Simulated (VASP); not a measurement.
# CaIr2 (Fd-3m) in VASP: a series of runs

The runs below take CaIr2 through single point, with PBEsol.

Program: VASP 6.6.1. These are calculated values, not measurements. Logs are shortened: lines on timing, memory, paths and dates and some standing lists are left out, and cuts for length are marked.

**1. The structure**

The structure is cubic, space group Fd-3m (No. 227). Conventional cell: a = 7.542 Å, b = 7.542 Å, c = 7.542 Å, α = 90.00°, β = 90.00°, γ = 90.00°. Ca (site symmetry -43m) is surrounded by 12 Ir at 3.13 Å and 4 Ca at 3.27 Å. Ir (site symmetry -3m) is surrounded by 6 Ir at 2.67 Å.

The cell comes from a database or a generator and needn't be the stable form of this composition.

**2. Single point, PBEsol**

INCAR reads:

```
SYSTEM = CaIr2
PREC = Accurate
ENCUT = 520
EDIFF = 1E-6
ISMEAR = 1
SIGMA = 0.3
LREAL = .False.
LASPH = .True.
NELM = 80
ALGO = Normal
ISIF = 2
LWAVE = .False.
LCHARG = .False.
GGA = PS
NBANDS = 37
```

KPOINTS reads:

```
Automatic mesh
0
Gamma
  6 6 6
  0 0 0
```

POSCAR reads:

```
CaIr2
1.0
    0.0000000000      3.7711580000      3.7711580000
    3.7711580000      0.0000000000      3.7711580000
    3.7711580000      3.7711580000      0.0000000000
Ca Ir
2 4
Direct
    0.2500000000      0.2500000000      0.2500000000
    0.0000000000      0.0000000000      0.0000000000
    0.6250000000      0.6250000000      0.6250000000
    0.1250000000      0.6250000000      0.6250000000
    0.6250000000      0.1250000000      0.6250000000
    0.6250000000      0.6250000000      0.1250000000
```

Potentials or basis: VASP PAW PBE potentials, release 64 (Ca_sv, Ir).

Launch:

```bash
$ cat potpaw_PBE.64/Ca_sv/POTCAR potpaw_PBE.64/Ir/POTCAR > POTCAR
$ mpirun -np 1 vasp_std > vasp.out
```

OUTCAR:

```text
SYSTEM = CaIr2
   PREC = Accurate
   ENCUT = 520
   EDIFF = 1E-6
   ISMEAR = 1
   LREAL = .False.
   LASPH = .True.
   NELM = 80
   ISIF = 2
   GGA = PS

 ion  position               nearest neighbor table
   1  0.250  0.250  0.250-   4 3.13   5 3.13   6 3.13   3 3.13   4 3.13   5 3.13   3 3.13   4 3.13
                             6 3.13   3 3.13   5 3.13   6 3.13
   2  0.000  0.000  0.000-   3 3.13   5 3.13   6 3.13   3 3.13   4 3.13   6 3.13   3 3.13   4 3.13
                             5 3.13   4 3.13   5 3.13   6 3.13
   3  0.625  0.625  0.625-   4 2.67   5 2.67   6 2.67   6 2.67   5 2.67   4 2.67   2 3.13   1 3.13
                             2 3.13   1 3.13   2 3.13   1 3.13
   4  0.125  0.625  0.625-   3 2.67   6 2.67   5 2.67   3 2.67   5 2.67   6 2.67   1 3.13   2 3.13
                             1 3.13   2 3.13   1 3.13   2 3.13
   5  0.625  0.125  0.625-   3 2.67   6 2.67   3 2.67   4 2.67   6 2.67   4 2.67   1 3.13   1 3.13
                             2 3.13   1 3.13   2 3.13   2 3.13
   6  0.625  0.625  0.125-   3 2.67   3 2.67   4 2.67   5 2.67   5 2.67   4 2.67   1 3.13   2 3.13
                             2 3.13   1 3.13   2 3.13   1 3.13

  LATTYP: Found a face centered cubic cell.
 ALAT       =     7.5423160000

  Lattice vectors:

 A1 = (   0.0000000000,   3.7711580000,   3.7711580000)
 A2 = (   3.7711580000,   0.0000000000,   3.7711580000)
 A3 = (   3.7711580000,   3.7711580000,   0.0000000000)

Analysis of symmetry for initial positions (statically):
=====================================================================
 Subroutine PRICEL returns:
 Original cell was already a primitive cell.

 Routine SETGRP: Setting up the symmetry group for a
 face centered cubic supercell.

 Subroutine GETGRP returns: Found 48 space group operations
 (whereof 24 operations were pure point group operations)
 out of a pool of 48 trial point group operations.

The static configuration has the point symmetry T_d .
 The point group associated with its full space group is O_h .

Analysis of symmetry for dynamics (positions and initial velocities):
=====================================================================
 Subroutine PRICEL returns:
 Original cell was already a primitive cell.

 Routine SETGRP: Setting up the symmetry group for a
 face centered cubic supercell.

 Subroutine GETGRP returns: Found 48 space group operations
 (whereof 24 operations were pure point group operations)
 out of a pool of 48 trial point group operations.

The dynamic configuration has the point symmetry T_d .
 The point group associated with its full space group is O_h .

 Subroutine INISYM returns: Found 48 space group operations
 (whereof 24 operations are pure point group operations),
 and found     1 'primitive' translations

----------------------------------------------------------------------------------------

                                     Primitive cell

  volume of cell :     107.2640

  direct lattice vectors                    reciprocal lattice vectors
     0.000000000  3.771158000  3.771158000    -0.132585270  0.132585270  0.132585270
     3.771158000  0.000000000  3.771158000     0.132585270 -0.132585270  0.132585270
     3.771158000  3.771158000  0.000000000     0.132585270  0.132585270 -0.132585270

  length of vectors
     5.333222789  5.333222789  5.333222789     0.229644423  0.229644423  0.229644423

  position of ions in fractional coordinates (direct lattice)
     0.250000000  0.250000000  0.250000000
     0.000000000  0.000000000  0.000000000
     0.625000000  0.625000000  0.625000000
     0.125000000  0.625000000  0.625000000
     0.625000000  0.125000000  0.625000000
     0.625000000  0.625000000  0.125000000

  ion indices of the primitive-cell ions
   primitive index   ion index
                 1           1
                 2           2
                 3           3
                 4           4
                 5           5
                 6           6

----------------------------------------------------------------------------------------

 KPOINTS: Automatic mesh

Automatic generation of k-mesh.
 Grid dimensions read from file:
 generate k-points for:    6    6    6

 Generating k-lattice:

  Cartesian coordinates                     Fractional coordinates (reciprocal lattice)
    -0.022097545  0.022097545  0.022097545     0.166666667  0.000000000  0.000000000
     0.022097545 -0.022097545  0.022097545     0.000000000  0.166666667  0.000000000
     0.022097545  0.022097545 -0.022097545     0.000000000  0.000000000  0.166666667

  Length of vectors
     0.038274071  0.038274071  0.038274071

  Shift w.r.t. Gamma in fractional coordinates (k-lattice)
     0.000000000  0.000000000  0.000000000

 Subroutine IBZKPT returns following result:
 ===========================================

 Found     16 irreducible k-points:

 Following reciprocal coordinates:
            Coordinates               Weight
  0.000000  0.000000  0.000000      1.000000
  0.166667  0.000000  0.000000      8.000000
  0.333333  0.000000  0.000000      8.000000
  0.500000  0.000000  0.000000      4.000000
  0.166667  0.166667  0.000000      6.000000
  0.333333  0.166667  0.000000     24.000000
[... 8 lines left out ...]
 -0.333333  0.333333  0.166667     24.000000
 -0.333333  0.500000  0.166667     12.000000
   k-points           NKPTS =     16   k-points in BZ     NKDIM =     16   number of bands    NBANDS=     37
   number of dos      NEDOS =    301   number of ions     NIONS =      6
   total plane-waves  NPLWV =  64000
   dimension x,y,z NGX =    40 NGY =   40 NGZ =   40
   dimension x,y,z NGXF=    80 NGYF=   80 NGZF=   80
   ions per type =               2   4
   NGX,Y,Z   is equivalent  to a cutoff of  12.47, 12.47, 12.47 a.u.
   NGXF,Y,Z  is equivalent  to a cutoff of  24.94, 24.94, 24.94 a.u.
 SYSTEM =  CaIr2
   PREC   = accura    normal or accurate (medium, high low for compatibility)
   ISTART =      0    job   : 0-new  1-cont  2-samecut
   ICHARG =      2    charge: 1-file 2-atom 10-const
   ISPIN  =      1    spin polarized calculation?
   LNONCOLLINEAR =      F non collinear calculations
   LSORBIT =      F    spin-orbit coupling
   LASPH  =      T    aspherical Exc in radial PAW
   ENCUT  =  520.0 eV  38.22 Ry    6.18 a.u.   9.92  9.92  9.92*2*pi/ulx,y,z
   NELM   =     80;   NELMIN=  2; NELMDL= -5     # of ELM steps
   EDIFF  = 0.1E-05   stopping-criterion for ELM
   LREAL  =      F    real-space projection
   EDIFFG = 0.1E-04   stopping-criterion for IOM
   NSW    =      0    number of steps for IOM
   IBRION =     -1    ionic relax: 0-MD 1-quasi-New 2-CG
   NFREE  =      0    steps in history (QN), initial steepest desc. (CG)
   ISIF   =      2    stress and relaxation
   ISYM   =      2    0-nonsym 1-usesym 2-fastsym
   POTIM  = 0.5000    time-step for ionic-motion
   TEBEG  =    0.0;   TEEND  =   0.0 temperature during run
   PSTRESS=    0.0 pullay stress
   NELECT =      56.0000    total number of electrons
   NUPDOWN=      -1.0000    fix difference up-down
   EMIN   =  10.00;   EMAX   =-10.00  energy-range for DOS
   EFERMI =   0.00;   METHOD = LEGACY
   ISMEAR =     1;   SIGMA  =   0.30  broadening in eV -4-tet -1-fermi 0-gaus
   EFERMI_NEDOS =   21; number of points for ismear=-14 and -15
   IALGO  =     38    algorithm
   IMIX   =      4    mixing-type and parameters
     AMIX     =   0.40;   BMIX     =  1.00
     AMIX_MAG =   1.60;   BMIX_MAG =  1.00
  volume/ion in A,a.u.               =      17.88       120.64
  Fermi-wavevector in a.u.,A,eV,Ry     =   1.318215  2.491064 23.642704  1.737690
  Thomas-Fermi vector in A             =   2.448200
   LORBIT       =      0    0 simple, 1 ext, 2 COOP (PROOUT), +10 PAW based schemes
   GGA     = PS    functional components
   LHFCALC =     F    Hartree Fock is set to
   AEXX    =    0.0000 exact exchange contribution
   IVDW    =     0    specifies the selected vdW correction
   LEPSILON=     F    determine dielectric tensor
   LRPA    =     F    only Hartree local field effects (RPA)
 non-spin polarized calculation
 Methfessel and Paxton  Order N= 1 SIGMA  =   0.30
  energy-cutoff  :      520.00
  volume of cell :      107.26
 maximum number of plane-waves:      2902
   NGX = 19   NGY = 19   NGZ = 19

 number of electron      56.0000003 magnetization

 Free energy of the ion-electron system (eV)
  ---------------------------------------------------
  ext. energy  EPLUGINS =         0.00000000
  ---------------------------------------------------
  free energy    TOTEN  =       -46.04001009 eV

  energy without entropy =      -46.03510603  energy(sigma->0) =      -46.03837540

 E-fermi :   6.2691     XC(G=0): -12.0645

 val. band max:        6.2515049332   @ k =   0.3333   0.3333   0.0000
 cond. band min:       6.2871379365   @ k =   0.3333   0.1667   0.0000
 fundamental gap:      0.0356330034
 Fermi energy:         6.2691308149

 k-point     1 :       0.0000    0.0000    0.0000
  band No.  band energies     occupation
      1     -33.1961      2.00000
      2     -33.0998      2.00000
      3     -14.4607      2.00000
      4     -14.4607      2.00000
      5     -14.4607      2.00000
      6     -14.2216      2.00000
[... 29 lines left out ...]
     36      10.5651     -0.00000
     37      10.5651     -0.00000

 k-point     2 :       0.1667    0.0000    0.0000
  band No.  band energies     occupation
      1     -33.1911      2.00000
      2     -33.1046      2.00000
      3     -14.4657      2.00000
      4     -14.4657      2.00000
      5     -14.4577      2.00000
      6     -14.2294      2.00000
[... 29 lines left out ...]
     36      10.3947     -0.00000
     37      10.3948     -0.00000

 k-point     3 :       0.3333    0.0000    0.0000
  band No.  band energies     occupation
      1     -33.1791      2.00000
      2     -33.1162      2.00000
      3     -14.4751      2.00000
      4     -14.4751      2.00000
      5     -14.4657      2.00000
      6     -14.2302      2.00000
[... 29 lines left out ...]
     36      10.2113     -0.00000
     37      10.2113     -0.00000

 k-point     4 :       0.5000    0.0000    0.0000
  band No.  band energies     occupation
      1     -33.1710      2.00000
      2     -33.1241      2.00000
      3     -14.4795      2.00000
      4     -14.4795      2.00000
      5     -14.4762      2.00000
      6     -14.2236      2.00000
[... 29 lines left out ...]
     36      10.2674     -0.00000
     37      10.2675     -0.00000
[... 363 lines left out ...]
      1     -33.1680      2.00000
      2     -33.1270      2.00000
      3     -14.5141      2.00000
      4     -14.4942      2.00000
      5     -14.4003      2.00000
      6     -14.2873      2.00000
[... 29 lines left out ...]
     36      10.0807     -0.00000
     37      10.5040     -0.00000

 k-point    15 :      -0.3333    0.3333    0.1667
  band No.  band energies     occupation
      1     -33.1592      2.00000
      2     -33.1357      2.00000
      3     -14.5245      2.00000
      4     -14.5007      2.00000
      5     -14.3867      2.00000
      6     -14.2987      2.00000
[... 29 lines left out ...]
     36      10.2287     -0.00000
     37      11.2686     -0.00000

 k-point    16 :      -0.3333    0.5000    0.1667
  band No.  band energies     occupation
      1     -33.1474      2.00000
      2     -33.1474      2.00000
      3     -14.5163      2.00000
      4     -14.5163      2.00000
      5     -14.3437      2.00000
      6     -14.3437      2.00000
[... 29 lines left out ...]
     36      10.3082     -0.00000
     37      11.4196     -0.00000

------------------------ aborting loop because EDIFF is reached ----------------------------------------

  FORCE on cell =-STRESS in cart. coord.  units (eV):
  Direction    XX          YY          ZZ          XY          YZ          ZX
  --------------------------------------------------------------------------------------
  -------------------------------------------------------------------------------------
  Total       -2.4843943     -2.4843943     -2.4843943      0.0000000      0.0000000     -0.0000000
  in kB      -37.1088019    -37.1088019    -37.1088019      0.0000000      0.0000000     -0.0000000
  external PRESSURE =     -37.1088019 kB  Pullay stress =       0.0000000 kB

 VOLUME and BASIS-vectors are now :
 -----------------------------------------------------------------------------
  energy-cutoff  :      520.00
  volume of cell :      107.26
      direct lattice vectors                 reciprocal lattice vectors
     0.000000000  3.771158000  3.771158000    -0.132585270  0.132585270  0.132585270
     3.771158000  0.000000000  3.771158000     0.132585270 -0.132585270  0.132585270
     3.771158000  3.771158000  0.000000000     0.132585270  0.132585270 -0.132585270

 POSITION                                       TOTAL-FORCE (eV/Angst)
 -----------------------------------------------------------------------------------
      1.88558      1.88558      1.88558         0.000000     -0.000000     -0.000000
      0.00000      0.00000      0.00000        -0.000000      0.000000      0.000000
      4.71395      4.71395      4.71395        -0.000000      0.000000     -0.000000
      4.71395      2.82837      2.82837        -0.000000      0.000000     -0.000000
      2.82837      4.71395      2.82837        -0.000000      0.000000     -0.000000
      2.82837      2.82837      4.71395        -0.000000      0.000000     -0.000000
 -----------------------------------------------------------------------------------
    total drift:                                0.000000      0.000000      0.000000

  FREE ENERGIE OF THE ION-ELECTRON SYSTEM (eV)
  ---------------------------------------------------
  free  energy   TOTEN  =       -46.0400100929 eV

  energy  without entropy=      -46.0351060257  energy(sigma->0) =      -46.03837540
```

Run time: 67 s. Hardware: 1 thread of Intel Xeon Platinum 8559C (Emerald Rapids), shared host; peak memory 0.26 GiB.

What came out:

```
Free energy            : -46.0400 eV
Pressure               : -3.7 GPa
Band gap on the k mesh : none (metal or under the smearing width)
```

Levels at points of the mesh, in eV from the Fermi level:
```tsv
k point	band 26	band 27	band 28	band 29	band 30	band 31
(0.00, 0.00, 0.00)	-0.13	1.05	1.05	1.05	1.18	1.18
(0.50, 0.00, 0.00)	-0.40	-0.33	0.02	0.02	1.86	2.48
(0.50, 0.50, 0.00)	-1.78	-0.31	-0.31	-0.15	-0.15	1.75
```

Caveat: the PAW data sets were made with another functional, which shifts forces and pressure a little.

**3. Single point, PBEsol**

INCAR reads:

```
SYSTEM = CaIr2
PREC = Accurate ; ENCUT = 520
EDIFF = 1E-7 ; ISMEAR = 1
SIGMA = 0.2 ; LREAL = .FALSE.
LASPH = .TRUE. ; NELM = 100
ALGO = Normal ; ISIF = 2
LWAVE = .FALSE. ; LCHARG = .TRUE.
GGA = PS ; LELF = .TRUE.
LVHAR = .TRUE. ; NBANDS = 37
```

KPOINTS reads:

```
Automatic mesh
0
G
  6 6 6
  0 0 0
```

POSCAR is that of step 2.

Potentials or basis: VASP PAW PBE potentials, release 64 (Ca_sv, Ir).

Launch:

```bash
$ cat potpaw_PBE.64/Ca_sv/POTCAR potpaw_PBE.64/Ir/POTCAR > POTCAR
$ mpirun -np 1 vasp_std > vasp.out
```

It took 70 s on 1 thread of Intel Xeon Platinum 8559C (Emerald Rapids), shared host; peak memory 0.25 GiB.

Results (log left out):

```
Free energy            : -46.0383 eV
Pressure               : -3.7 GPa
Band gap on the k mesh : none (metal or under the smearing width)
```

Levels at points of the mesh, in eV from the Fermi level:
```
           k point  band 24  band 25  band 26  band 27  band 28  band 29  band 30  band 31  band 32  band 33
(0.00, 0.00, 0.00)    -0.23    -0.14    -0.14     1.04     1.04     1.04     1.17     1.17     1.33     2.48
(0.50, 0.00, 0.00)    -2.05    -0.41    -0.41    -0.34     0.01     0.01     1.85     2.47     2.47     2.47
(0.50, 0.50, 0.00)    -2.15    -1.79    -1.79    -0.32    -0.32    -0.16    -0.16     1.74     1.74     3.94
```

Caveat: the PAW data sets were made with another functional, which shifts forces and pressure a little. The run has no spin-orbit coupling, so splittings on Ir are missing.

[end of part 1 of 2]
